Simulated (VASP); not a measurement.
# AlInSb2 (P-4m2) in VASP: a series of runs

Runs on AlInSb2. Level: r2SCAN. Tasks: single point.

All numbers are computed with VASP 6.6.1; they aren't measurements. Logs are shortened: lines on timing, memory, paths and dates and some standing lists are left out, and cuts for length are marked.

### 1 The cell of the first run

Symmetry: P-4m2, No. 115, tetragonal system. The conventional cell has a = 4.568 Å, b = 4.568 Å, c = 6.178 Å, α = 90.00°, β = 90.00°, γ = 90.00°. Within 3.6 Å of Al (site symmetry -4m2) lie 4 Sb at 2.70 Å. Within 3.7 Å of In (site symmetry -4m2) lie 4 Sb at 2.82 Å. Within 3.6 Å of Sb (site symmetry 2mm) lie 2 Al at 2.70 Å and 2 In at 2.82 Å.

### 2 Single point, r2SCAN

Input file POSCAR:

```
AlInSb2
1.0
    4.5679015066      0.0000000000      0.0000000000
    0.0000000000      4.5679015066      0.0000000000
    0.0000000000      0.0000000000      6.1783718175
Al In Sb
1 1 2
Direct
    0.0000000000      0.0000000000      0.0000000000
    0.5000000000      0.5000000000      0.5000000000
    0.0000000000      0.5000000000      0.2333653700
    0.5000000000      0.0000000000      0.7666346300
```

Input file INCAR.step1:

```
SYSTEM = AlInSb2
ALGO = Normal ; EDIFF = 1E-4
ENCUT = 520 ; GGA = PE
ISMEAR = 0 ; LASPH = .True.
LCHARG = .False. ; LREAL = .False.
LWAVE = .True. ; NBANDS = 21
NELM = 80 ; PREC = Accurate
SIGMA = 0.05
```

Input file INCAR.step2:

```
SYSTEM = AlInSb2
ALGO = Normal ; EDIFF = 1E-6
ENCUT = 520 ; ISIF = 2
ISMEAR = 0 ; ISTART = 1
LASPH = .True. ; LCHARG = .False.
LMIXTAU = .True. ; LREAL = .False.
LWAVE = .False. ; METAGGA = R2SCAN
NBANDS = 21 ; NELM = 80
PREC = Accurate ; SIGMA = 0.05
```

Input file KPOINTS:

```
k-points
0
Gamma
  8 8 6
  0 0 0
```

Potentials or basis: VASP PAW PBE potentials, release 64 (Al, In_d, Sb).

The run is started by

```console
$ cat potpaw_PBE.64/Al/POTCAR potpaw_PBE.64/In_d/POTCAR potpaw_PBE.64/Sb/POTCAR > POTCAR
$ cp INCAR.step1 INCAR
$ mpirun -np 1 vasp_std > vasp.out
$ cp INCAR.step2 INCAR
$ mpirun -np 1 vasp_std > vasp.out
```

OUTCAR:

```text
SYSTEM = AlInSb2
   EDIFF = 1E-6
   ENCUT = 520
   ISIF = 2
   ISMEAR = 0
   ISTART = 1
   LASPH = .True.
   LREAL = .False.
   METAGGA = R2SCAN
   NELM = 80
   PREC = Accurate

 ion  position               nearest neighbor table
   1  0.000  0.000  0.000-   3 2.70   4 2.70   3 2.70   4 2.70
   2  0.500  0.500  0.500-   3 2.82   4 2.82   4 2.82   3 2.82
   3  0.000  0.500  0.233-   1 2.70   1 2.70   2 2.82   2 2.82
   4  0.500  0.000  0.767-   1 2.70   1 2.70   2 2.82   2 2.82

  LATTYP: Found a simple tetragonal cell.
 ALAT       =     4.5679015066
 C/A-ratio  =     1.3525623984

  Lattice vectors:

 A1 = (   4.5679015066,   0.0000000000,   0.0000000000)
 A2 = (   0.0000000000,   4.5679015066,   0.0000000000)
 A3 = (   0.0000000000,   0.0000000000,   6.1783718175)

Analysis of symmetry for initial positions (statically):
=====================================================================
 Subroutine PRICEL returns:
 Original cell was already a primitive cell.

 Routine SETGRP: Setting up the symmetry group for a
 simple tetragonal supercell.

 Subroutine GETGRP returns: Found  8 space group operations
 (whereof  8 operations were pure point group operations)
 out of a pool of 16 trial point group operations.

The static configuration has the point symmetry D_2d.

Analysis of symmetry for dynamics (positions and initial velocities):
=====================================================================
 Subroutine PRICEL returns:
 Original cell was already a primitive cell.

 Routine SETGRP: Setting up the symmetry group for a
 simple tetragonal supercell.

 Subroutine GETGRP returns: Found  8 space group operations
 (whereof  8 operations were pure point group operations)
 out of a pool of 16 trial point group operations.

The dynamic configuration has the point symmetry D_2d.

 Subroutine INISYM returns: Found  8 space group operations
 (whereof  8 operations are pure point group operations),
 and found     1 'primitive' translations

----------------------------------------------------------------------------------------

                                     Primitive cell

  volume of cell :     128.9162

  direct lattice vectors                    reciprocal lattice vectors
     4.567901507  0.000000000  0.000000000     0.218918906  0.000000000  0.000000000
     0.000000000  4.567901507  0.000000000     0.000000000  0.218918906  0.000000000
     0.000000000  0.000000000  6.178371818     0.000000000  0.000000000  0.161854940

  length of vectors
     4.567901507  4.567901507  6.178371818     0.218918906  0.218918906  0.161854940

  position of ions in fractional coordinates (direct lattice)
     0.000000000  0.000000000  0.000000000
     0.500000000  0.500000000  0.500000000
     0.000000000  0.500000000  0.233365370
     0.500000000  0.000000000  0.766634630

  ion indices of the primitive-cell ions
   primitive index   ion index
                 1           1
                 2           2
                 3           3
                 4           4

----------------------------------------------------------------------------------------

 KPOINTS: k-points

Automatic generation of k-mesh.
 Grid dimensions read from file:
 generate k-points for:    8    8    6

 Generating k-lattice:

  Cartesian coordinates                     Fractional coordinates (reciprocal lattice)
     0.027364863  0.000000000  0.000000000     0.125000000  0.000000000  0.000000000
     0.000000000  0.027364863  0.000000000     0.000000000  0.125000000  0.000000000
     0.000000000  0.000000000  0.026975823     0.000000000  0.000000000  0.166666667

  Length of vectors
     0.027364863  0.027364863  0.026975823

  Shift w.r.t. Gamma in fractional coordinates (k-lattice)
     0.000000000  0.000000000  0.000000000

 Subroutine IBZKPT returns following result:
 ===========================================

 Found     60 irreducible k-points:

 Following reciprocal coordinates:
            Coordinates               Weight
  0.000000  0.000000  0.000000      1.000000
[... 39 lines left out ...]
  energy-cutoff  :      520.00
  volume of cell :      128.92
 maximum number of plane-waves:      3495
 NGX is ok and might be reduce to    36
   NGX = 17   NGY = 17   NGZ = 23

 number of electron      25.9999993 magnetization

 Free energy of the ion-electron system (eV)
  ---------------------------------------------------
  ext. energy  EPLUGINS =         0.00000000
  ---------------------------------------------------
  free energy    TOTEN  =       -81.65939659 eV

  energy without entropy =      -81.65939659  energy(sigma->0) =      -81.65939659

 E-fermi :   4.7875     XC(G=0):  -9.0727

 val. band max:        4.5271928846   @ k =   0.0000   0.0000   0.0000
 cond. band min:       5.4974918496   @ k =   0.0000   0.0000   0.0000
 fundamental gap:      0.9702989651
 Fermi energy:         4.7875495270

 k-point     1 :       0.0000    0.0000    0.0000
  band No.  band energies     occupation
      1     -10.3902      2.00000
      2     -10.3269      2.00000
      3     -10.3269      2.00000
      4     -10.2613      2.00000
      5     -10.2460      2.00000
      6      -6.4317      2.00000
[... 13 lines left out ...]
     20      11.1477      0.00000
     21      12.3034      0.00000

 k-point     2 :       0.1250    0.0000    0.0000
  band No.  band energies     occupation
      1     -10.3870      2.00000
      2     -10.3311      2.00000
      3     -10.3266      2.00000
      4     -10.2602      2.00000
      5     -10.2472      2.00000
      6      -6.3359      2.00000
[... 13 lines left out ...]
     20      11.6569      0.00000
     21      11.6659      0.00000

 k-point     3 :       0.2500    0.0000    0.0000
  band No.  band energies     occupation
      1     -10.3802      2.00000
      2     -10.3405      2.00000
      3     -10.3260      2.00000
      4     -10.2572      2.00000
      5     -10.2502      2.00000
      6      -6.0581      2.00000
[... 13 lines left out ...]
     20      10.9704      0.00000
     21      11.5779      0.00000
[... 457 lines left out ...]
 k-point    23 :       0.3750    0.1250    0.1667
  band No.  band energies     occupation
      1     -10.3752      2.00000
      2     -10.3500      2.00000
      3     -10.3235      2.00000
      4     -10.2545      2.00000
      5     -10.2532      2.00000
      6      -5.4807      2.00000
[... 13 lines left out ...]
     20      10.2829      0.00000
     21      11.0163      0.00000

 k-point    24 :       0.5000    0.1250    0.1667
  band No.  band energies     occupation
      1     -10.3752      2.00000
      2     -10.3516      2.00000
      3     -10.3225      2.00000
      4     -10.2557      2.00000
      5     -10.2518      2.00000
      6      -5.0614      2.00000
[... 13 lines left out ...]
     20      10.5362      0.00000
     21      10.5786      0.00000

 [... further k-points ...]

------------------------ aborting loop because EDIFF is reached ----------------------------------------

  FORCE on cell =-STRESS in cart. coord.  units (eV):
  Direction    XX          YY          ZZ          XY          YZ          ZX
  --------------------------------------------------------------------------------------
  -------------------------------------------------------------------------------------
  Total       -0.4733001     -0.4733001      0.7902686      0.0000000      0.0000000      0.0000000
  in kB       -5.8821987     -5.8821987      9.8214995      0.0000000      0.0000000      0.0000000
  external PRESSURE =      -0.6476326 kB  Pullay stress =       0.0000000 kB

 VOLUME and BASIS-vectors are now :
 -----------------------------------------------------------------------------
  energy-cutoff  :      520.00
  volume of cell :      128.92
      direct lattice vectors                 reciprocal lattice vectors
     4.567901507  0.000000000  0.000000000     0.218918906  0.000000000  0.000000000
     0.000000000  4.567901507  0.000000000     0.000000000  0.218918906  0.000000000
     0.000000000  0.000000000  6.178371818     0.000000000  0.000000000  0.161854940

 POSITION                                       TOTAL-FORCE (eV/Angst)
 -----------------------------------------------------------------------------------
      0.00000      0.00000      0.00000        -0.000000      0.000000      0.000000
      2.28395      2.28395      3.08919         0.000000      0.000000      0.000000
      0.00000      2.28395      1.44182        -0.000000      0.000000     -0.043029
      2.28395      0.00000      4.73655        -0.000000      0.000000      0.043029
 -----------------------------------------------------------------------------------
    total drift:                                0.000000      0.000000      0.000000

  FREE ENERGIE OF THE ION-ELECTRON SYSTEM (eV)
  ---------------------------------------------------
  free  energy   TOTEN  =       -81.6593965931 eV

  energy  without entropy=      -81.6593965931  energy(sigma->0) =      -81.65939659
```

Wall time 3.7 min (1 thread of Intel Xeon Platinum 8488C (Sapphire Rapids), shared host); peak memory 0.37 GiB.

What came out:

```
Free energy            : -81.6594 eV
Pressure               : -0.1 GPa
Largest force          : 0.043 eV/Å
Band gap on the k mesh : 0.97 eV
```

Forces on the atoms (eV/Å):
```
Al   0.000  0.000  0.000
In   0.000  0.000  0.000
Sb   0.000  0.000 -0.043
Sb   0.000  0.000  0.043
```

Levels at points of the mesh, in eV from the valence-band top:
| k point | band 11 | band 12 | band 13 | band 14 | band 15 | band 16 |
| --- | --- | --- | --- | --- | --- | --- |
| (0.00, 0.00, 0.00) | -0.02 | -0.02 | 0.00 | 0.97 | 1.41 | 1.59 |
| (0.50, 0.00, 0.00) | -2.52 | -1.46 | -0.94 | 2.11 | 2.73 | 4.74 |
| (0.50, 0.50, 0.00) | -2.14 | -2.14 | -1.99 | 1.31 | 1.68 | 1.68 |
| (0.00, 0.00, 0.50) | -1.81 | -1.26 | -1.26 | 1.54 | 1.78 | 3.09 |
| (0.50, 0.00, 0.50) | -0.85 | -0.82 | -0.73 | 1.06 | 1.29 | 3.88 |
| (0.50, 0.50, 0.50) | -2.85 | -2.71 | -2.71 | 4.39 | 4.58 | 4.58 |

Caveat: the PAW data sets were made with another functional, which shifts forces and pressure a little; spin-orbit coupling is left out, which moves the levels of the heavy elements.

### 3 Single point, r2SCAN

Input file POSCAR:

```
AlInSb2
1.0
    4.4334727390      0.0000000000      0.0000000000
    0.0000000000      4.4334727390      0.0000000000
    0.0000000000      0.0000000000      6.5587249451
Al In Sb
1 1 2
Direct
    0.0000000000      0.0000000000      0.0000000000
    0.5000000000      0.5000000000      0.5000000000
    0.0000000000      0.5000000000      0.2333653700
    0.5000000000      0.0000000000      0.7666346300
```

Edit INCAR.step1 of step 2 so:

```diff
@@ -6,3 +6,3 @@
 LWAVE = .True. ; NBANDS = 21
-NELM = 80 ; PREC = Accurate
+NELM = 100 ; PREC = Accurate
 SIGMA = 0.05
```

Input file INCAR.step2:

```
SYSTEM = AlInSb2
ALGO = Normal ; EDIFF = 1E-6
ENCUT = 520 ; ISIF = 2
ISMEAR = 0 ; ISTART = 1
LASPH = .True. ; LCHARG = .True.
LELF = .True. ; LMIXTAU = .True.
LREAL = .False. ; LVHAR = .True.
LWAVE = .False. ; METAGGA = R2SCAN
NBANDS = 21 ; NELM = 100
PREC = Accurate ; SIGMA = 0.05
```

KPOINTS is that of step 2.

Potentials or basis: VASP PAW PBE potentials, release 64 (Al, In_d, Sb).

The run is started by

```console
$ cat potpaw_PBE.64/Al/POTCAR potpaw_PBE.64/In_d/POTCAR potpaw_PBE.64/Sb/POTCAR > POTCAR
$ cp INCAR.step1 INCAR
$ mpirun -np 1 vasp_std > vasp.out
$ cp INCAR.step2 INCAR
$ mpirun -np 1 vasp_std > vasp.out
```

It took 4.1 min on 1 thread of Intel Xeon Platinum 8488C (Sapphire Rapids), shared host; peak memory 0.38 GiB.

Results (log left out):

| Item | Value |
| --- | --- |
| Free energy | -81.6597 eV |
| Pressure | 0.0 GPa |
| Largest force | 0.024 eV/Å |
| Band gap on the k mesh | 0.83 eV |

Forces in eV/Å, atoms in the order of the input:
```
Al   0.000  0.000  0.000
In   0.000  0.000  0.000
Sb   0.000  0.000  0.024
Sb   0.000  0.000 -0.024
```

Stress tensor (GPa, compression positive):
```
 0.54  0.00  0.00
 0.00  0.54  0.00
 0.00  0.00 -1.20
```

Levels at points of the mesh, in eV from the valence-band top:
```
           k point  band 10  band 11  band 12  band 13  band 14  band 15  band 16  band 17
(0.00, 0.00, 0.00)    -2.25    -0.38     0.00     0.00     0.83     1.69     1.75     3.17
(0.50, 0.00, 0.00)    -3.13    -2.89    -1.27    -0.71     2.37     2.92     4.59     4.62
(0.50, 0.50, 0.00)    -2.58    -2.42    -2.42    -2.31     0.91     1.38     1.38     1.91
(0.00, 0.00, 0.50)    -1.69    -1.69    -1.13    -1.13     1.76     2.08     2.96     3.20
(0.50, 0.00, 0.50)    -1.27    -1.24    -1.21    -0.63     0.83     1.25     3.50     4.01
(0.50, 0.50, 0.50)    -3.16    -3.02    -2.84    -2.84     3.64     3.95     3.95     4.04
```

Caveat: the PAW data sets were made with another functional, which shifts forces and pressure a little; spin-orbit coupling is left out, which moves the levels of the heavy elements. A k mesh can miss the band edges.

### 4 Single point, r2SCAN

Input file POSCAR:

```
AlInSb2
1.0
    4.8541196792      0.0000000000      0.0000000000
    0.0000000000      4.8541196792      0.0000000000
    0.0000000000      0.0000000000      5.4712497962
Al In Sb
1 1 2
Direct
    0.0000000000      0.0000000000      0.0000000000
    0.5000000000      0.5000000000      0.5000000000
    0.0000000000      0.5000000000      0.2333653700
    0.5000000000      0.0000000000      0.7666346300
```

Input file INCAR.step1:

```
PREC = Accurate
ENCUT = 520
ISMEAR = 0
SIGMA = 0.05
LREAL = F
LASPH = T
NELM = 80
NBANDS = 21
GGA = PE
ALGO = Normal
EDIFF = 1E-4
LWAVE = T
LCHARG = F
```

Input file INCAR.step2:

```
PREC = Accurate
ENCUT = 520
EDIFF = 1E-6
ISMEAR = 0
SIGMA = 0.05
LREAL = F
LASPH = T
NELM = 80
ALGO = Normal
ISIF = 2
LWAVE = F
LCHARG = T
METAGGA = R2SCAN
LMIXTAU = T
LELF = T
LVHAR = T
NBANDS = 21
ISTART = 1
```

Input file KPOINTS:

```
regular mesh
0
Gamma
  8 8 6
```

The run is started by

```console
$ cat potpaw_PBE.64/Al/POTCAR potpaw_PBE.64/In_d/POTCAR potpaw_PBE.64/Sb/POTCAR > POTCAR
$ cp INCAR.step1 INCAR
$ mpirun -np 1 vasp_std > vasp.out
$ cp INCAR.step2 INCAR
$ mpirun -np 1 vasp_std > vasp.out
```

It took 3.4 min on 1 thread of Intel Xeon Platinum 8488C (Sapphire Rapids), shared host; peak memory 0.36 GiB.

It converged, with:

```yaml
Free_energy: -81.2940 eV
Pressure: -0.9 GPa
Largest_force: 0.233 eV/Å
Band_gap_on_the_k_mesh: 0.13 eV (least direct gap 0.28 eV)
```

Forces on the atoms (eV/Å):
```
Al   0.000  0.000  0.000
In   0.000  0.000  0.000
Sb   0.000  0.000 -0.233
Sb   0.000  0.000  0.233
```

Stress tensor (GPa, compression positive):
```
-2.72  0.00  0.00
 0.00 -2.72  0.00
 0.00  0.00  2.65
```

Levels at points of the mesh, in eV from the valence-band top:
| k point | band 11 | band 12 | band 13 | band 14 | band 15 | band 16 |
| --- | --- | --- | --- | --- | --- | --- |
| (0.00, 0.00, 0.00) | -0.52 | -0.52 | 0.00 | 0.28 | 0.43 | 1.08 |
| (0.50, 0.00, 0.00) | -2.22 | -2.20 | -1.83 | 1.24 | 1.83 | 4.65 |
| (0.50, 0.50, 0.00) | -1.96 | -1.96 | -1.72 | 1.69 | 1.83 | 1.83 |
| (0.00, 0.00, 0.50) | -2.42 | -1.93 | -1.93 | 0.54 | 0.66 | 3.19 |
| (0.50, 0.00, 0.50) | -1.60 | -0.78 | -0.51 | 0.42 | 0.50 | 3.15 |
| (0.50, 0.50, 0.50) | -3.02 | -2.98 | -2.98 | 4.93 | 5.43 | 5.49 |

Caveat: the stress differs along the axes, from -3 to 3 GPa; semilocal functionals underestimate gaps, and a narrow one can read as zero; the PAW data sets were made with another functional, which shifts forces and pressure a little; spin-orbit coupling is left out, which moves the levels of the heavy elements. A k mesh can miss the band edges.

### 5 Single point, r2SCAN

Input file POSCAR:

```
AlInSb2
1.0
    4.1288207115      0.0000000000      0.0000000000
    0.0000000000      4.1288207115      0.0000000000
    0.0000000000      0.0000000000      7.5623270182
Al In Sb
1 1 2
Direct
    0.0000000000      0.0000000000      0.0000000000
    0.5000000000      0.5000000000      0.5000000000
    0.0000000000      0.5000000000      0.2333653700
    0.5000000000      0.0000000000      0.7666346300
```

Input file INCAR.step1:

```
SYSTEM = AlInSb2
PREC = Accurate ; ENCUT = 520
ISMEAR = 0 ; SIGMA = 0.05
LREAL = .FALSE. ; LASPH = .TRUE.
NELM = 80 ; NBANDS = 21
GGA = PE ; ALGO = Normal
EDIFF = 1E-4 ; LWAVE = .TRUE.
LCHARG = .FALSE.
```

Input file INCAR.step2:

```
SYSTEM = AlInSb2
PREC = Accurate ; ENCUT = 520
EDIFF = 1E-7 ; ISMEAR = 0
SIGMA = 0.05 ; LREAL = .FALSE.
LASPH = .TRUE. ; NELM = 80
ALGO = Normal ; ISIF = 2
LWAVE = .FALSE. ; LCHARG = .FALSE.
METAGGA = R2SCAN ; LMIXTAU = .TRUE.
NBANDS = 21 ; ISTART = 1
```

Input file KPOINTS:

```
Automatic mesh
0
G
  8 8 6
  0 0 0
```

The run is started by

```console
$ cat potpaw_PBE.64/Al/POTCAR potpaw_PBE.64/In_d/POTCAR potpaw_PBE.64/Sb/POTCAR > POTCAR
$ cp INCAR.step1 INCAR
$ mpirun -np 1 vasp_std > vasp.out
$ cp INCAR.step2 INCAR
$ mpirun -np 1 vasp_std > vasp.out
```

Wall time 3.8 min (1 thread of Intel Xeon Platinum 8488C (Sapphire Rapids), shared host); peak memory 0.36 GiB.

The run converged. Its results:

```yaml
Free_energy: -80.8308 eV
Pressure: -0.5 GPa
Largest_force: 0.036 eV/Å
Band_gap_on_the_k_mesh: zero (bands 13 and 14 overlap by 0.19 eV)
```

Forces on the atoms (eV/Å):
```
Al   0.000  0.000  0.000
In   0.000  0.000  0.000
Sb   0.000  0.000 -0.036
Sb   0.000  0.000  0.036
```

Stress tensor (GPa, compression positive):
```
 3.77  0.00  0.00
 0.00  3.77  0.00
 0.00  0.00 -8.91
```

Levels at points of the mesh, in eV from the Fermi level:
```tsv
k point	band 11	band 12	band 13	band 14	band 15	band 16
(0.00, 0.00, 0.00)	-1.71	-0.36	0.06	0.06	2.07	2.48
(0.50, 0.00, 0.00)	-3.77	-0.71	-0.13	2.23	2.82	2.93
(0.50, 0.50, 0.00)	-3.01	-3.01	-2.99	-0.08	0.63	0.63
(0.00, 0.00, 0.50)	-1.30	-0.79	-0.79	2.19	2.66	2.66
(0.50, 0.00, 0.50)	-2.43	-0.70	-0.54	-0.10	0.05	3.49
(0.50, 0.50, 0.50)	-3.49	-3.21	-3.21	1.68	2.26	2.43
```

Caveat: the stress differs along the axes, from -9 to 4 GPa; semilocal functionals underestimate gaps, and a narrow one can read as zero; the PAW data sets were made with another functional, which shifts forces and pressure a little; spin-orbit coupling is left out, which moves the levels of the heavy elements.

### 6 Overview

```tsv
cell	gap on the mesh (eV)	pressure (GPa)	largest force (eV/Å)
a = 4.568, b = 4.568, c = 6.178 Å, 4 atoms	0.97	-0.1	0.04
a = 4.433, b = 4.433, c = 6.559 Å, 4 atoms	0.83	0.0	0.02
a = 4.854, b = 4.854, c = 5.471 Å, 4 atoms	0.13	-0.9	0.23
a = 4.129, b = 4.129, c = 7.562 Å, 4 atoms	none	-0.5	0.04
```

Alike in all rows: task single point; level r2SCAN; potentials or basis VASP PAW PBE potentials, release 64 (Al, In_d, Sb); no spin polarisation; k mesh 8 × 8 × 6; cutoff (eV) 520; smearing gaussian 0.05 eV.

Caveats: the PAW data sets were made with another functional, which shifts forces and pressure a little; spin-orbit coupling is left out, which moves the levels of the heavy elements; semilocal functionals underestimate gaps, and a narrow one can read as zero (at least some runs); the stress differs along the axes, from -3 to 3 GPa (at least some runs); the stress differs along the axes, from -9 to 4 GPa (at least some runs).

Total energies depend on the potentials used, so only differences within one code and one set of settings carry meaning.
